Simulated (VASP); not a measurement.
# Band-edge properties of ZnBr2 (C2/m), part 3 of 3

The runs below take ZnBr2 at its given cell and follow the band edges through several levels. The start is a computed cell from the Materials Project.

VASP 6.6.1, plane waves and PAW; the level of theory is named at each step.

So far. Step 16 (Bands of the strained cell, strain along x 0.5 %): The run ends at a pressure of -1.76 GPa, with forces up to 0.0027 eV/Å. Step 18 (Bands of the strained cell): The run ends at a pressure of -1.65 GPa, with forces up to 0.0028 eV/Å.

**19. Strained cell, atoms relaxed**

The input, INCAR:

```
SYSTEM = ZnBr2
PREC = Accurate
ENCUT = 400
EDIFF = 1E-06
NELM = 100
ISMEAR = 0
SIGMA = 0.02
LREAL = .FALSE.
ALGO = Normal
GGA = PS
NBANDS = 19
LORBIT = 11
LWAVE = .FALSE.
LCHARG = .FALSE.
KPAR = 4
IBRION = 2
NSW = 30
ISIF = 2
EDIFFG = -0.003
```

The input, POSCAR:

```
ZnBr2
1.0
    3.1604700000     -2.1512346600      0.0000000000
    3.1604700000      2.1512346600      0.0000000000
   -1.2406700000      0.0000000000      6.9558430000
Zn Br
1 2
Direct
    0.0000000000      0.0000000000      0.0000000000
    0.2703384834      0.2703384834      0.7969717345
    0.7296615166      0.7296615166      0.2030282655
```

The input, KPOINTS:

```
Automatic mesh
0
Gamma
8 8 4
0 0 0
```

Potentials, in the order of the species: Zn and Br (PBE family, release 64).

Command:

```bash
mpirun -np 4 vasp_std
```

It took 27 s on 4 MPI ranks of Intel Xeon 6975P-C (Granite Rapids), shared host; peak memory 1 GiB.

**20. Bands of the strained cell**

Edit INCAR of step 19 so:

```diff
@@ -10,3 +10,3 @@
 GGA = PS
-NBANDS = 19
+NBANDS = 26
 LORBIT = 11
@@ -15,5 +15,2 @@
 KPAR = 4
-IBRION = 2
-NSW = 30
 ISIF = 2
-EDIFFG = -0.003
```

The input, POSCAR:

```
ZnBr2
1.0
    3.1604700000     -2.1512346600      0.0000000000
    3.1604700000      2.1512346600      0.0000000000
   -1.2406700000      0.0000000000      6.9558430000
Zn Br
1 2
Direct
    0.0000000000      0.0000000000      0.0000000000
    0.2691666096      0.2691666096      0.7970669894
    0.7308333904      0.7308333904      0.2029330106
```

KPOINTS is that of step 19.

The input, KPOINTS_OPT:

```
Line mode
16
Line-mode
Reciprocal
  0.00000000   0.00000000   0.00000000 GAMMA
 -0.50000000  -0.50000000   0.00000000 Y

 -0.50000000  -0.50000000   0.00000000 Y
 -0.52461403  -0.52461403   0.31338310 F

 -0.52461403  -0.52461403   0.31338310 F
 -0.50000000  -0.50000000   0.50000000 L

 -0.50000000  -0.50000000   0.50000000 L
 -0.64926119  -0.35073881   0.50000000 I

 -0.35073881   0.35073881   0.50000000 I1
  0.00000000   0.00000000   0.50000000 Z

  0.00000000   0.00000000   0.50000000 Z
 -0.47538597  -0.47538597   0.68661690 F1

 -0.50000000  -0.50000000   0.00000000 Y
 -0.63048746  -0.36951254   0.00000000 X1

 -0.36951254   0.36951254   0.00000000 X
  0.00000000   0.00000000   0.00000000 GAMMA

  0.00000000   0.00000000   0.00000000 GAMMA
 -0.50000000   0.00000000   0.00000000 N

 -0.50000000   0.00000000   0.50000000 M
  0.00000000   0.00000000   0.00000000 GAMMA
```

Command:

```bash
mpirun -np 4 vasp_std
```

The job ended after 25 s (4 MPI ranks; peak memory 1.3 GiB; 98 s of CPU time).

The electronic bands at the labelled points (eV, zero at the valence-band top; v1 is the highest filled band, c1 the lowest empty one):

```tsv
point	v4	v3	v2	v1	c1	c2	c3	c4
Γ	-0.51	-0.31	-0.17	-0.09	3.09	4.96	6.37	8.23
0.53 of the way	-1.56	-1.20	-0.42	-0.29	4.10	5.60	7.59	7.90
Y	-2.17	-1.39	-0.59	-0.27	3.31	5.54	7.41	7.63
0.47 of the way	-2.17	-1.39	-0.60	-0.31	3.35	5.62	7.49	7.68
F	-2.14	-1.39	-0.63	-0.41	3.45	5.81	7.76	7.83
0.47 of the way	-2.14	-1.40	-0.65	-0.45	3.48	5.88	7.91	7.98
L	-2.14	-1.40	-0.65	-0.46	3.49	5.91	7.95	8.11
0.47 of the way	-2.31	-1.58	-0.61	-0.37	3.75	6.36	7.61	8.37
I	-2.44	-1.92	-0.47	-0.33	4.28	7.33	7.48	8.47
jump to I1	-2.44	-1.92	-0.47	-0.33	4.28	7.33	7.48	8.47
0.47 of the way	-1.59	-1.26	-0.50	-0.27	4.52	7.05	7.32	7.58
Z	-0.49	-0.35	-0.34	-0.15	3.69	4.98	6.40	7.63
0.53 of the way	-1.48	-1.15	-0.52	-0.43	4.20	6.09	7.58	7.82
F1	-2.14	-1.39	-0.63	-0.41	3.45	5.81	7.76	7.83
jump to Y	-2.17	-1.39	-0.59	-0.27	3.31	5.54	7.41	7.63
0.47 of the way	-2.28	-1.48	-0.63	-0.26	3.52	5.92	7.47	7.63
X1	-2.43	-1.76	-0.59	-0.36	4.06	6.96	7.51	8.05
jump to X	-2.43	-1.76	-0.59	-0.36	4.06	6.96	7.51	8.05
0.47 of the way	-1.77	-1.37	-0.72	-0.16	4.61	6.85	7.67	8.97
Γ	-0.51	-0.31	-0.17	-0.09	3.09	4.96	6.37	8.23
0.47 of the way	-1.43	-0.83	-0.23	-0.08	4.09	5.87	6.79	8.55
N	-1.87	-0.86	-0.54	-0.05	3.87	6.36	8.25	8.61
jump to M	-1.85	-0.77	-0.34	0.00	3.62	5.99	7.84	8.00
0.47 of the way	-1.58	-0.80	-0.21	-0.07	4.17	5.73	6.94	8.74
Γ	-0.51	-0.31	-0.17	-0.09	3.09	4.96	6.37	8.23
```

Of the projections kept (Zn, Br), the largest for each band there; the rest of the weight can lie on other orbitals:

```tsv
point	v4	v3	v2	v1	c1	c2	c3	c4
Γ	Br 0.89	Br 0.98	Br 0.85	Br 1.00	Zn 0.51	Zn 0.64	Zn 0.71	Br 0.62
Y	Br 0.90	Br 0.93	Br 0.91	Br 0.87	Zn 0.58	Zn 0.50	Br 0.71	Zn 0.52
F	Br 0.90	Br 0.93	Br 0.91	Br 0.87	Zn 0.58	Zn 0.50	Br 0.71	Zn 0.51
L	Br 0.90	Br 0.93	Br 0.91	Br 0.87	Zn 0.58	Zn 0.51	Zn 0.51	Br 0.72
I	Br 0.82	Br 0.89	Br 0.94	Br 0.89	Zn 0.52	Br 0.52	Zn 0.51	Br 0.62
I1	Br 0.82	Br 0.89	Br 0.94	Br 0.89	Zn 0.52	Br 0.52	Zn 0.51	Br 0.62
```

Between step 8 and this run (strain along y 0.5 %) the value for the least gap on mesh and path moves from 3.08 eV to 3.09 eV.

**21. Strained cell, atoms relaxed**

Edit INCAR of step 20 so:

```diff
@@ -10,3 +10,3 @@
 GGA = PS
-NBANDS = 26
+NBANDS = 19
 LORBIT = 11
@@ -15,2 +15,5 @@
 KPAR = 4
+IBRION = 2
+NSW = 30
 ISIF = 2
+EDIFFG = -0.003
```

The input, POSCAR:

```
ZnBr2
1.0
    3.1604700000     -2.1405320000      0.0000000000
    3.1604700000      2.1405320000      0.0000000000
   -1.2406700000      0.0000000000      6.9210637850
Zn Br
1 2
Direct
    0.0000000000      0.0000000000      0.0000000000
    0.2703384834      0.2703384834      0.7969717345
    0.7296615166      0.7296615166      0.2030282655
```

KPOINTS is that of step 20.

Command:

```bash
mpirun -np 4 vasp_std
```

Elapsed: 25 s, on 4 MPI ranks; peak memory 0.99 GiB.

**22. Bands of the strained cell**

Edit INCAR of step 21 so:

```diff
@@ -10,3 +10,3 @@
 GGA = PS
-NBANDS = 19
+NBANDS = 26
 LORBIT = 11
@@ -15,5 +15,2 @@
 KPAR = 4
-IBRION = 2
-NSW = 30
 ISIF = 2
-EDIFFG = -0.003
```

The input, POSCAR:

```
ZnBr2
1.0
    3.1604700000     -2.1405320000      0.0000000000
    3.1604700000      2.1405320000      0.0000000000
   -1.2406700000      0.0000000000      6.9210637850
Zn Br
1 2
Direct
    0.0000000000      0.0000000000      0.0000000000
    0.2702424053      0.2702424053      0.7959869180
    0.7297575947      0.7297575947      0.2040130820
```

KPOINTS is that of step 21.

The input, KPOINTS_OPT:

```
Line mode
16
Line-mode
Reciprocal
  0.00000000   0.00000000   0.00000000 GAMMA
 -0.50000000  -0.50000000   0.00000000 Y

 -0.50000000  -0.50000000   0.00000000 Y
 -0.52486203  -0.52486203   0.31348045 F

 -0.52486203  -0.52486203   0.31348045 F
 -0.50000000  -0.50000000   0.50000000 L

 -0.50000000  -0.50000000   0.50000000 L
 -0.65041159  -0.34958841   0.50000000 I

 -0.34958841   0.34958841   0.50000000 I1
  0.00000000   0.00000000   0.50000000 Z

  0.00000000   0.00000000   0.50000000 Z
 -0.47513797  -0.47513797   0.68651955 F1

 -0.50000000  -0.50000000   0.00000000 Y
 -0.63163692  -0.36836308   0.00000000 X1

 -0.36836308   0.36836308   0.00000000 X
  0.00000000   0.00000000   0.00000000 GAMMA

  0.00000000   0.00000000   0.00000000 GAMMA
 -0.50000000   0.00000000   0.00000000 N

 -0.50000000   0.00000000   0.50000000 M
  0.00000000   0.00000000   0.00000000 GAMMA
```

Command:

```bash
mpirun -np 4 vasp_std
```

Wall time 28 s (4 MPI ranks); peak memory 1.2 GiB.

The run ends at a pressure of -1.68 GPa, with forces up to 0.0027 eV/Å.

**23. Strained cell, atoms relaxed**

Edit INCAR of step 22 so:

```diff
@@ -10,3 +10,3 @@
 GGA = PS
-NBANDS = 26
+NBANDS = 19
 LORBIT = 11
@@ -15,2 +15,5 @@
 KPAR = 4
+IBRION = 2
+NSW = 30
 ISIF = 2
+EDIFFG = -0.003
```

The input, POSCAR:

```
ZnBr2
1.0
    3.1604700000     -2.1405320000      0.0000000000
    3.1604700000      2.1405320000      0.0000000000
   -1.2406700000      0.0000000000      6.9906222150
Zn Br
1 2
Direct
    0.0000000000      0.0000000000      0.0000000000
    0.2703384834      0.2703384834      0.7969717345
    0.7296615166      0.7296615166      0.2030282655
```

KPOINTS is that of step 22.

Command:

```bash
mpirun -np 4 vasp_std
```

The job ended after 17 s (4 MPI ranks; peak memory 0.98 GiB).

**24. Bands of the strained cell**

Edit INCAR of step 23 so:

```diff
@@ -10,3 +10,3 @@
 GGA = PS
-NBANDS = 19
+NBANDS = 26
 LORBIT = 11
@@ -15,5 +15,2 @@
 KPAR = 4
-IBRION = 2
-NSW = 30
 ISIF = 2
-EDIFFG = -0.003
```

The input, POSCAR:

```
ZnBr2
1.0
    3.1604700000     -2.1405320000      0.0000000000
    3.1604700000      2.1405320000      0.0000000000
   -1.2406700000      0.0000000000      6.9906222150
Zn Br
1 2
Direct
    0.0000000000      0.0000000000      0.0000000000
    0.2701680880      0.2701680880      0.7978460766
    0.7298319120      0.7298319120      0.2021539234
```

KPOINTS is that of step 23.

The input, KPOINTS_OPT:

```
Line mode
16
Line-mode
Reciprocal
  0.00000000   0.00000000   0.00000000 GAMMA
 -0.50000000  -0.50000000   0.00000000 Y

 -0.50000000  -0.50000000   0.00000000 Y
 -0.52436972  -0.52436972   0.31328720 F

 -0.52436972  -0.52436972   0.31328720 F
 -0.50000000  -0.50000000   0.50000000 L

 -0.50000000  -0.50000000   0.50000000 L
 -0.65011279  -0.34988721   0.50000000 I

 -0.34988721   0.34988721   0.50000000 I1
  0.00000000   0.00000000   0.50000000 Z

  0.00000000   0.00000000   0.50000000 Z
 -0.47563028  -0.47563028   0.68671280 F1

 -0.50000000  -0.50000000   0.00000000 Y
 -0.63170989  -0.36829011   0.00000000 X1

 -0.36829011   0.36829011   0.00000000 X
  0.00000000   0.00000000   0.00000000 GAMMA

  0.00000000   0.00000000   0.00000000 GAMMA
 -0.50000000   0.00000000   0.00000000 N

 -0.50000000   0.00000000   0.50000000 M
  0.00000000   0.00000000   0.00000000 GAMMA
```

Command:

```bash
mpirun -np 4 vasp_std
```

It took 25 s on 4 MPI ranks; peak memory 1.3 GiB.

The run ends at a pressure of -1.66 GPa, with forces up to 0.0024 eV/Å.

**25. Deformation of the gap**

This step: gap under strain, PBEsol; plane waves and PAW (VASP 6.6.1).

The slopes are differences of the gaps above.

Derived from the runs above.

Linear strain along the axis, or along all three, without spin-orbit coupling; gaps are the least on mesh and path; a direction without two finished runs is left out; the two slopes differ by curvature, or where strain splits an edge or moves it to another point. Gap under strain:

```tsv
strain	gap at -0.5 % (eV)	gap unstrained (eV)	gap at +0.5 % (eV)	slope under compression (eV per unit strain)	slope under tension (eV per unit strain)
hydrostatic	3.089	3.085	3.083	-0.78	-0.44
along x	3.098	3.085	3.072	-2.58	-2.48
along y	3.089	3.085	3.086	-0.92	0.28
along z	3.076	3.085	3.095	1.8	2.14
```

**26. Orbitals for bands with HSE06**

This step: PBE; plane waves and PAW (Zn, Br) (VASP 6.6.1).

The hybrid starts from PBE orbitals, which saves many expensive cycles.

The input, INCAR:

```
SYSTEM = ZnBr2
PREC = Accurate
ENCUT = 400
EDIFF = 1E-05
NELM = 100
ISMEAR = 0
SIGMA = 0.02
LREAL = .FALSE.
ALGO = Normal
GGA = PE
NBANDS = 19
LORBIT = 11
LWAVE = .TRUE.
LCHARG = .FALSE.
KPAR = 4
```

The input, POSCAR:

```
ZnBr2
1.0
    3.1604700000     -2.1405320000      0.0000000000
    3.1604700000      2.1405320000      0.0000000000
   -1.2406700000      0.0000000000      6.9558430000
Zn Br
1 2
Direct
    0.0000000000      0.0000000000      0.0000000000
    0.2703384834      0.2703384834      0.7969717345
    0.7296615166      0.7296615166      0.2030282655
```

The input, KPOINTS:

```
Automatic mesh
0
Gamma
4 4 2
0 0 0
```

Command:

```bash
mpirun -np 4 vasp_std
```

Wall time 3.2 s (4 MPI ranks); peak memory 0.71 GiB; 10 s of CPU time.

A gap read on the k-mesh alone can miss the band edges.

This step gave:

```
SCF cycles                     : 12
bands                          : 19
irreducible k-points           : 14
free energy (TOTEN)            : -6.742 eV
Fermi energy                   : -1.002 eV
pressure                       : 0.4535 GPa
gap on the k-mesh              : 3.160 eV
least direct gap on the k-mesh : 3.256 eV
```

Force by atom:

```tsv
atom	x (eV/Å)	y (eV/Å)	z (eV/Å)	size
Zn1	0.000	0.000	0.000	0.000
Br2	0.062	0.000	-0.287	0.293
Br3	-0.062	0.000	0.287	0.293
```

At this level the gap is 3.16 eV on the k-mesh of the self-consistent run, which can miss the band edges.

**27. Bands with HSE06**

This step: HSE06; plane waves and PAW (Zn, Br) (VASP 6.6.1).

A quarter of screened exact exchange corrects much of the semilocal gap error; its cost forces a coarser mesh.

The input, INCAR:

```
SYSTEM = ZnBr2
PREC = Accurate
ENCUT = 400
EDIFF = 1E-06
NELM = 100
ISMEAR = 0
SIGMA = 0.02
LREAL = .FALSE.
ALGO = Normal
LHFCALC = .TRUE.
AEXX = 0.25
GGA = PE
HFSCREEN = 0.2
LASPH = .TRUE.
NBANDS = 19
PRECFOCK = Fast
LORBIT = 11
LWAVE = .FALSE.
LCHARG = .FALSE.
KPAR = 4
ISIF = 2
```

POSCAR is that of step 26.

KPOINTS is that of step 26.

The input, KPOINTS_OPT:

```
Line mode
8
Line-mode
Reciprocal
  0.00000000   0.00000000   0.00000000 GAMMA
 -0.50000000  -0.50000000   0.00000000 Y

 -0.50000000  -0.50000000   0.00000000 Y
 -0.52461403  -0.52461403   0.31338310 F

 -0.52461403  -0.52461403   0.31338310 F
 -0.50000000  -0.50000000   0.50000000 L

 -0.50000000  -0.50000000   0.50000000 L
 -0.65026107  -0.34973893   0.50000000 I

 -0.34973893   0.34973893   0.50000000 I1
  0.00000000   0.00000000   0.50000000 Z

  0.00000000   0.00000000   0.50000000 Z
 -0.47538597  -0.47538597   0.68661690 F1

 -0.50000000  -0.50000000   0.00000000 Y
 -0.63167368  -0.36832632   0.00000000 X1

 -0.36832632   0.36832632   0.00000000 X
  0.00000000   0.00000000   0.00000000 GAMMA

  0.00000000   0.00000000   0.00000000 GAMMA
 -0.50000000   0.00000000   0.00000000 N

 -0.50000000   0.00000000   0.50000000 M
  0.00000000   0.00000000   0.00000000 GAMMA
```

The WAVECAR or CHGCAR of an earlier step is read.

Command:

```bash
mpirun -np 4 vasp_std
```

Wall time 3.2 min (4 MPI ranks); peak memory 1.3 GiB.

The k-mesh is coarse for exact exchange; levels may shift by about 0.1 eV on a finer one.

This step gave:

- SCF cycles: 10
- free energy (TOTEN): -8.642 eV
- Fermi energy: -1.932 eV
- pressure: -0.4939 GPa
- least gap on mesh and path: 4.443 eV
- least direct gap on mesh and path: 4.537 eV

Electronic bands along the path, in eV, zero at the valence-band top; v1 is the highest filled band, c1 the lowest empty one:

```tsv
point	v4	v3	v2	v1	c1	c2	c3	c4
Γ	-0.58	-0.31	-0.18	-0.09	4.44	6.33	7.84	9.57
0.57 of the way	-1.73	-1.34	-0.48	-0.32	5.44	6.97	9.16	9.29
Y	-2.27	-1.48	-0.66	-0.31	4.65	6.88	8.66	9.10
0.43 of the way	-2.27	-1.47	-0.67	-0.35	4.69	6.95	8.73	9.15
F	-2.24	-1.46	-0.69	-0.46	4.81	7.17	9.04	9.34
0.43 of the way	-2.24	-1.47	-0.71	-0.50	4.85	7.24	9.26	9.42
L	-2.24	-1.47	-0.72	-0.53	4.87	7.28	9.46	9.47
0.43 of the way	-2.41	-1.63	-0.68	-0.44	5.11	7.71	9.08	9.74
I	-2.62	-2.01	-0.52	-0.37	5.74	8.81	8.90	9.80
jump to I1	-2.62	-2.01	-0.52	-0.37	5.74	8.81	8.90	9.80
0.43 of the way	-1.80	-1.34	-0.55	-0.30	6.01	8.29	8.96	9.35
Z	-0.55	-0.35	-0.33	-0.16	5.11	6.36	7.88	8.87
0.57 of the way	-1.65	-1.26	-0.56	-0.49	5.58	7.52	9.05	9.19
F1	-2.24	-1.46	-0.69	-0.46	4.81	7.17	9.04	9.34
jump to Y	-2.27	-1.48	-0.66	-0.31	4.65	6.88	8.66	9.10
0.43 of the way	-2.39	-1.55	-0.69	-0.30	4.86	7.22	8.77	9.03
X1	-2.60	-1.85	-0.65	-0.40	5.50	8.43	8.93	9.36
jump to X	-2.60	-1.85	-0.65	-0.40	5.50	8.43	8.93	9.36
0.43 of the way	-1.99	-1.46	-0.78	-0.21	6.12	8.39	9.41	10.32
Γ	-0.58	-0.31	-0.18	-0.09	4.44	6.33	7.84	9.57
0.43 of the way	-1.33	-0.85	-0.25	-0.08	5.46	7.24	8.06	9.93
N	-1.90	-0.92	-0.61	-0.06	5.28	7.81	9.59	9.91
jump to M	-1.87	-0.83	-0.41	0.00	5.00	7.38	9.24	9.29
0.43 of the way	-1.65	-0.87	-0.26	-0.06	5.58	7.13	8.49	10.37
Γ	-0.58	-0.31	-0.18	-0.09	4.44	6.33	7.84	9.57
```

Of the projections kept (Zn, Br), the largest for each band there; the rest of the weight can lie on other orbitals:

```tsv
point	v4	v3	v2	v1	c1	c2	c3	c4
Γ	Br 0.92	Br 0.98	Br 0.88	Br 1.00	Zn 0.53	Zn 0.62	Zn 0.70	Br 0.60
Y	Br 0.91	Br 0.94	Br 0.93	Br 0.90	Zn 0.62	Zn 0.50	Br 0.72	Zn 0.52
F	Br 0.91	Br 0.94	Br 0.93	Br 0.90	Zn 0.61	Zn 0.50	Br 0.72	Zn 0.51
L	Br 0.91	Br 0.94	Br 0.93	Br 0.90	Zn 0.61	Zn 0.51	Br 0.72	Zn 0.51
I	Br 0.87	Br 0.90	Br 0.96	Br 0.92	Zn 0.55	Br 0.52	Zn 0.51	Br 0.63
I1	Br 0.87	Br 0.90	Br 0.96	Br 0.92	Zn 0.55	Br 0.52	Zn 0.51	Br 0.63
```

Force by atom:

```tsv
atom	x (eV/Å)	y (eV/Å)	z (eV/Å)	size
Zn1	0.000	0.000	0.000	0.000
Br2	0.010	0.000	-0.141	0.142
Br3	-0.010	0.000	0.141	0.142
```

At this level the gap is 4.44 eV. Forces of up to 0.14 eV/Å remain, so this geometry is not at rest at this level.

**28. What came out**

```json
{"gap, PBEsol": "3.08 eV", "gap with spin-orbit coupling": "3.03 eV", "gap, HSE06 without spin-orbit coupling": "4.44 eV", "electron masses, over the table's valid entries, with spin-orbit coupling": "0.29 to 0.52 electron masses", "hole masses, over the table's valid entries, with spin-orbit coupling": "0.73 to 3.4 electron masses", "mean electronic dielectric constant": "3.56"}
```

**Reading.** In this C2/m structure the PBEsol gap is 3.08 eV and indirect; the smallest direct gap is 3.18 eV. Spin-orbit coupling changes the gap by -60 meV on the same mesh. HSE06, on a coarser mesh, gives 4.44 eV, 1.36 eV more. The masses of the two step lengths differ by up to 3 %, so the edges with valid masses are near parabolic there; other directions were not tested. The strain series leaves spin-orbit coupling out, which matters to this gap, so its slopes would differ with it. An edge lies off the Cartesian axes of reciprocal space, where x, y and z need not be principal axes, so masses along them can mix longitudinal and transverse values. Stretching all axes by 0.5 % moves the gap by -2 meV. Where a small direct gap sets a mass, a semilocal functional that makes the gap too small makes the mass too light; phonons, excitons and temperature are left out.

[Lines on the potential files, build, host, timing and source positions are cut from VASP's logs without a mark.]

[Logs are printed without paths, hosts, clocks, repeated set-up lines and the standing remarks that a program may print on its own settings, such as how far it seeks lower states.]

[Hosts, paths, dates, database ids (printed as entryN), source tags and the programs' standing remarks are cut or masked in the printed files.]

[In band tables of VASP the shares of atoms and orbitals are scaled to a sum of 1 inside the atoms' spheres.]

[Gaps and slopes under strain along one axis are those of the sampled path and mesh points; where strain splits equal valleys, another of them can be the edge.]
